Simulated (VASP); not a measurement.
# NaAg2 (Fd-3m) in VASP: further runs

The runs below take NaAg2 through electric field gradients, with PBE.

All numbers are computed with VASP 6.6.1; they aren't measurements. Logs are shortened: lines on timing, memory, paths and dates and some standing lists are left out, and cuts for length are marked.

## 1. The crystal as given

Symmetry: Fd-3m, No. 227, cubic system. The conventional cell has a = 7.923 Å, b = 7.923 Å, c = 7.923 Å, α = 90.00°, β = 90.00°, γ = 90.00°. Around Na (site symmetry -43m) lie 12 Ag at 3.28 Å and 4 Na at 3.43 Å. Ag (site symmetry -3m) has 6 Ag at 2.80 Å as nearest neighbours.

## 2. Electric field gradients, PBE

Input file INCAR:

```
SYSTEM = NaAg2
ALGO     = Fast           ! electronic algorithm
EDIFF    = 1E-8           ! SCF threshold, eV
ENCUT    = 520            ! plane-wave cutoff, eV
GGA      = PE             ! functional
ISIF     = 2              ! what is computed and relaxed
ISMEAR   = -1             ! smearing method
LASPH    = .True.         ! aspherical terms in the spheres
LCHARG   = .False.        ! write CHGCAR
LEFG     = .True.       
LREAL    = .False.        ! projectors in reciprocal space
LWAVE    = .False.        ! write WAVECAR
NBANDS   = 38             ! bands
NELM     = 100            ! most SCF steps
PREC     = Accurate       ! precision mode
SIGMA    = 0.08           ! smearing width, eV
```

Input file KPOINTS:

```
k-points
0
Gamma
  6 6 6
  0 0 0
```

Input file POSCAR:

```
NaAg2
1.0
    0.0000000000      3.9615000000      3.9615000000
    3.9615000000      0.0000000000      3.9615000000
    3.9615000000      3.9615000000      0.0000000000
Na Ag
2 4
Direct
    0.5000000000      0.5000000000      0.5000000000
    0.7500000000      0.7500000000      0.7500000000
    0.1250000000      0.1250000000      0.1250000000
    0.6250000000      0.1250000000      0.1250000000
    0.1250000000      0.1250000000      0.6250000000
    0.1250000000      0.6250000000      0.1250000000
```

Potentials or basis: VASP PAW PBE potentials, release 64 (Na_pv, Ag).

Command:

```sh
> cat potpaw_PBE.64/Na_pv/POTCAR potpaw_PBE.64/Ag/POTCAR > POTCAR
> mpirun -np 1 vasp_std > vasp.out
```

OUTCAR:

```text
SYSTEM = NaAg2
   EDIFF = 1E-8
   ENCUT = 520
   GGA = PE
   ISIF = 2
   ISMEAR = -1
   LASPH = .True.
   LREAL = .False.
   NELM = 100
   PREC = Accurate

 ion  position               nearest neighbor table
   1  0.500  0.500  0.500-
   2  0.750  0.750  0.750-
   3  0.125  0.125  0.125-   4 2.80   5 2.80   6 2.80   5 2.80   6 2.80   4 2.80
   4  0.625  0.125  0.125-   3 2.80   5 2.80   6 2.80   3 2.80   5 2.80   6 2.80
   5  0.125  0.125  0.625-   3 2.80   3 2.80   4 2.80   6 2.80   6 2.80   4 2.80
   6  0.125  0.625  0.125-   3 2.80   5 2.80   3 2.80   4 2.80   5 2.80   4 2.80

  LATTYP: Found a face centered cubic cell.
 ALAT       =     7.9230000000

  Lattice vectors:

 A1 = (   0.0000000000,   3.9615000000,   3.9615000000)
 A2 = (   3.9615000000,   0.0000000000,   3.9615000000)
 A3 = (   3.9615000000,   3.9615000000,   0.0000000000)

Analysis of symmetry for initial positions (statically):
=====================================================================
 Subroutine PRICEL returns:
 Original cell was already a primitive cell.

 Routine SETGRP: Setting up the symmetry group for a
 face centered cubic supercell.

 Subroutine GETGRP returns: Found 48 space group operations
 (whereof 24 operations were pure point group operations)
 out of a pool of 48 trial point group operations.

The static configuration has the point symmetry T_d .
 The point group associated with its full space group is O_h .

Analysis of symmetry for dynamics (positions and initial velocities):
=====================================================================
 Subroutine PRICEL returns:
 Original cell was already a primitive cell.

 Routine SETGRP: Setting up the symmetry group for a
 face centered cubic supercell.

 Subroutine GETGRP returns: Found 48 space group operations
 (whereof 24 operations were pure point group operations)
 out of a pool of 48 trial point group operations.

The dynamic configuration has the point symmetry T_d .
 The point group associated with its full space group is O_h .

 Subroutine INISYM returns: Found 48 space group operations
 (whereof 24 operations are pure point group operations),
 and found     1 'primitive' translations

----------------------------------------------------------------------------------------

                                     Primitive cell

  volume of cell :     124.3395

  direct lattice vectors                    reciprocal lattice vectors
     0.000000000  3.961500000  3.961500000    -0.126214818  0.126214818  0.126214818
     3.961500000  0.000000000  3.961500000     0.126214818 -0.126214818  0.126214818
     3.961500000  3.961500000  0.000000000     0.126214818  0.126214818 -0.126214818

  length of vectors
     5.602407027  5.602407027  5.602407027     0.218610477  0.218610477  0.218610477

  position of ions in fractional coordinates (direct lattice)
     0.500000000  0.500000000  0.500000000
     0.750000000  0.750000000  0.750000000
     0.125000000  0.125000000  0.125000000
     0.625000000  0.125000000  0.125000000
     0.125000000  0.125000000  0.625000000
     0.125000000  0.625000000  0.125000000

  ion indices of the primitive-cell ions
   primitive index   ion index
                 1           1
                 2           2
                 3           3
                 4           4
                 5           5
                 6           6

----------------------------------------------------------------------------------------

 KPOINTS: k-points

Automatic generation of k-mesh.
 Grid dimensions read from file:
 generate k-points for:    6    6    6

 Generating k-lattice:

  Cartesian coordinates                     Fractional coordinates (reciprocal lattice)
    -0.021035803  0.021035803  0.021035803     0.166666667  0.000000000  0.000000000
     0.021035803 -0.021035803  0.021035803     0.000000000  0.166666667  0.000000000
     0.021035803  0.021035803 -0.021035803     0.000000000  0.000000000  0.166666667

  Length of vectors
     0.036435079  0.036435079  0.036435079

  Shift w.r.t. Gamma in fractional coordinates (k-lattice)
     0.000000000  0.000000000  0.000000000

 Subroutine IBZKPT returns following result:
 ===========================================

 Found     16 irreducible k-points:

 Following reciprocal coordinates:
            Coordinates               Weight
  0.000000  0.000000  0.000000      1.000000
  0.166667  0.000000  0.000000      8.000000
  0.333333  0.000000  0.000000      8.000000
  0.500000  0.000000  0.000000      4.000000
  0.166667  0.166667  0.000000      6.000000
  0.333333  0.166667  0.000000     24.000000
[... 8 lines left out ...]
 -0.333333  0.333333  0.166667     24.000000
 -0.333333  0.500000  0.166667     12.000000
   k-points           NKPTS =     16   k-points in BZ     NKDIM =     16   number of bands    NBANDS=     38
   number of dos      NEDOS =    301   number of ions     NIONS =      6
   total plane-waves  NPLWV =  74088
   dimension x,y,z NGX =    42 NGY =   42 NGZ =   42
   dimension x,y,z NGXF=    84 NGYF=   84 NGZF=   84
   ions per type =               2   4
   NGX,Y,Z   is equivalent  to a cutoff of  12.46, 12.46, 12.46 a.u.
   NGXF,Y,Z  is equivalent  to a cutoff of  24.93, 24.93, 24.93 a.u.
 SYSTEM =  NaAg2
   PREC   = accura    normal or accurate (medium, high low for compatibility)
   ISTART =      0    job   : 0-new  1-cont  2-samecut
   ICHARG =      2    charge: 1-file 2-atom 10-const
   ISPIN  =      1    spin polarized calculation?
   LNONCOLLINEAR =      F non collinear calculations
   LSORBIT =      F    spin-orbit coupling
   LASPH  =      T    aspherical Exc in radial PAW
   ENCUT  =  520.0 eV  38.22 Ry    6.18 a.u.  10.42 10.42 10.42*2*pi/ulx,y,z
   NELM   =    100;   NELMIN=  2; NELMDL= -5     # of ELM steps
   EDIFF  = 0.1E-07   stopping-criterion for ELM
   LREAL  =      F    real-space projection
   EDIFFG = 0.1E-06   stopping-criterion for IOM
   NSW    =      0    number of steps for IOM
   IBRION =     -1    ionic relax: 0-MD 1-quasi-New 2-CG
   NFREE  =      0    steps in history (QN), initial steepest desc. (CG)
   ISIF   =      2    stress and relaxation
   ISYM   =      2    0-nonsym 1-usesym 2-fastsym
   POTIM  = 0.5000    time-step for ionic-motion
   TEBEG  =    0.0;   TEEND  =   0.0 temperature during run
   PSTRESS=    0.0 pullay stress
   NELECT =      58.0000    total number of electrons
   NUPDOWN=      -1.0000    fix difference up-down
   EMIN   =  10.00;   EMAX   =-10.00  energy-range for DOS
   EFERMI =   0.00;   METHOD = LEGACY
   ISMEAR =    -1;   SIGMA  =   0.08  broadening in eV -4-tet -1-fermi 0-gaus
   EFERMI_NEDOS =   21; number of points for ismear=-14 and -15
   IALGO  =     68    algorithm
   IMIX   =      4    mixing-type and parameters
     AMIX     =   0.40;   BMIX     =  1.00
     AMIX_MAG =   1.60;   BMIX_MAG =  1.00
  volume/ion in A,a.u.               =      20.72       139.85
  Fermi-wavevector in a.u.,A,eV,Ry     =   1.269642  2.399275 21.932455  1.611990
  Thomas-Fermi vector in A             =   2.402672
   LORBIT       =      0    0 simple, 1 ext, 2 COOP (PROOUT), +10 PAW based schemes
   GGA     = PE    functional components
   LHFCALC =     F    Hartree Fock is set to
   AEXX    =    0.0000 exact exchange contribution
   IVDW    =     0    specifies the selected vdW correction
   LEPSILON=     F    determine dielectric tensor
   LRPA    =     F    only Hartree local field effects (RPA)
 non-spin polarized calculation
 RMM-DIIS sequential band-by-band and
  energy-cutoff  :      520.00
  volume of cell :      124.34
 maximum number of plane-waves:      3383
 NGX is ok and might be reduce to    42
   NGX = 21   NGY = 21   NGZ = 21

 number of electron      58.0000001 magnetization

 Free energy of the ion-electron system (eV)
  ---------------------------------------------------
  ext. energy  EPLUGINS =         0.00000000
  ---------------------------------------------------
  free energy    TOTEN  =       -14.11595648 eV

  energy without entropy =      -14.08467846  energy(sigma->0) =      -14.10031747

 E-fermi :   4.9355     XC(G=0): -10.0068

 val. band max:        4.9260842786   @ k =   0.3333   0.1667   0.0000
 cond. band min:       5.1508335026   @ k =   0.5000   0.5000   0.0000
 fundamental gap:      0.2247492240
 Fermi energy:         4.9355368760

 k-point     1 :       0.0000    0.0000    0.0000
  band No.  band energies     occupation
      1     -19.2535      2.00000
      2     -19.2535      2.00000
      3     -19.2535      2.00000
      4     -19.2295      2.00000
      5     -19.2295      2.00000
      6     -19.2295      2.00000
[... 30 lines left out ...]
     37      10.1307      0.00000
     38      11.7464      0.00000

 k-point     2 :       0.1667    0.0000    0.0000
  band No.  band energies     occupation
      1     -19.2542      2.00000
      2     -19.2542      2.00000
      3     -19.2533      2.00000
      4     -19.2299      2.00000
      5     -19.2289      2.00000
      6     -19.2289      2.00000
[... 30 lines left out ...]
     37      10.9378      0.00000
     38      11.1704      0.00000
[... 531 lines left out ...]
     37      12.3451      0.00000
     38      13.2798      0.00000

 k-point    16 :      -0.3333    0.5000    0.1667
  band No.  band energies     occupation
      1     -19.2588      2.00000
      2     -19.2588      2.00000
      3     -19.2418      2.00000
      4     -19.2418      2.00000
      5     -19.2246      2.00000
      6     -19.2245      2.00000
[... 30 lines left out ...]
     37      13.0355      0.00000
     38      13.0355      0.00000

------------------------ aborting loop because EDIFF is reached ----------------------------------------

  FORCE on cell =-STRESS in cart. coord.  units (eV):
  Direction    XX          YY          ZZ          XY          YZ          ZX
  --------------------------------------------------------------------------------------
  -------------------------------------------------------------------------------------
  Total        1.3741124      1.3741124      1.3741124      0.0000000      0.0000000     -0.0000000
  in kB       17.7061382     17.7061382     17.7061382      0.0000000      0.0000000     -0.0000000
  external PRESSURE =      17.7061382 kB  Pullay stress =       0.0000000 kB

 VOLUME and BASIS-vectors are now :
 -----------------------------------------------------------------------------
  energy-cutoff  :      520.00
  volume of cell :      124.34
      direct lattice vectors                 reciprocal lattice vectors
     0.000000000  3.961500000  3.961500000    -0.126214818  0.126214818  0.126214818
     3.961500000  0.000000000  3.961500000     0.126214818 -0.126214818  0.126214818
     3.961500000  3.961500000  0.000000000     0.126214818  0.126214818 -0.126214818

 POSITION                                       TOTAL-FORCE (eV/Angst)
 -----------------------------------------------------------------------------------
      3.96150      3.96150      3.96150         0.000000      0.000000      0.000000
      5.94225      5.94225      5.94225        -0.000000     -0.000000     -0.000000
      0.99038      0.99038      0.99038         0.000000     -0.000000     -0.000000
      0.99038      2.97113      2.97113         0.000000     -0.000000     -0.000000
      2.97113      2.97113      0.99038         0.000000     -0.000000     -0.000000
      2.97113      0.99038      2.97113         0.000000     -0.000000     -0.000000
 -----------------------------------------------------------------------------------
    total drift:                                0.000000      0.000000      0.000000

  FREE ENERGIE OF THE ION-ELECTRON SYSTEM (eV)
  ---------------------------------------------------
  free  energy   TOTEN  =       -14.1159564849 eV

  energy  without entropy=      -14.0846784565  energy(sigma->0) =      -14.10031747

 Electric field gradients (V/A^2)
---------------------------------------------------------------------
 ion       V_xx      V_yy      V_zz      V_xy      V_xz      V_yz
---------------------------------------------------------------------
   1       0.000     0.000    -0.000    -0.003    -0.003    -0.003
   2      -0.000     0.000    -0.000    -0.003    -0.003    -0.003
   3      -0.000     0.000     0.000   -57.619   -57.619   -57.619
   4      -0.001     0.000     0.000    57.622    57.622   -57.620
   5       0.000     0.000    -0.001   -57.620    57.622    57.622
   6       0.000    -0.001     0.000    57.622   -57.620    57.622
---------------------------------------------------------------------

 Electric field gradients after diagonalization (V/A^2)
 (convention: |V_zz| > |V_xx| > |V_yy|)
----------------------------------------------------------------------
 ion       V_xx      V_yy      V_zz     asymmetry (V_yy - V_xx)/ V_zz
----------------------------------------------------------------------
   1       0.003     0.003    -0.006       0.000
   2       0.003     0.003    -0.006       0.000
   3      57.619    57.619  -115.238       0.000
   4      57.623    57.620  -115.243       0.000
   5      57.623    57.620  -115.243       0.000
   6      57.623    57.620  -115.243       0.000
----------------------------------------------------------------------

           NMR quadrupolar parameters

 Cq : quadrupolar parameter    Cq=e*Q*V_zz/h
 eta: asymmetry parameters     (V_yy - V_xx)/ V_zz
 Q  : nuclear electric quadrupole moment in mb (millibarn)
----------------------------------------------------------------------
 ion       Cq(MHz)       eta       Q (mb)
----------------------------------------------------------------------
   1      -0.000       0.000       1.000
   2      -0.000       0.000       1.000
   3      -0.279       0.000       1.000
   4      -0.279       0.000       1.000
   5      -0.279       0.000       1.000
   6      -0.279       0.000       1.000
----------------------------------------------------------------------
```

Wall time 66 s (1 thread of Intel Xeon 6975P-C (Granite Rapids), shared host); peak memory 0.28 GiB.

What came out:

```yaml
Free_energy: -14.1160 eV
Pressure: 1.8 GPa
Band_gap_on_the_k_mesh: none (metal or under the smearing width)
```

Electric field gradients, principal values (V/Å²):
```tsv
atom	Vxx	Vyy	Vzz
1 Na	0.003	0.003	-0.006
2 Na	0.003	0.003	-0.006
3 Ag	57.619	57.619	-115.238
4 Ag	57.620	57.623	-115.243
5 Ag	57.620	57.623	-115.243
6 Ag	57.620	57.623	-115.243
```

(Continued in part 2 of 2.)
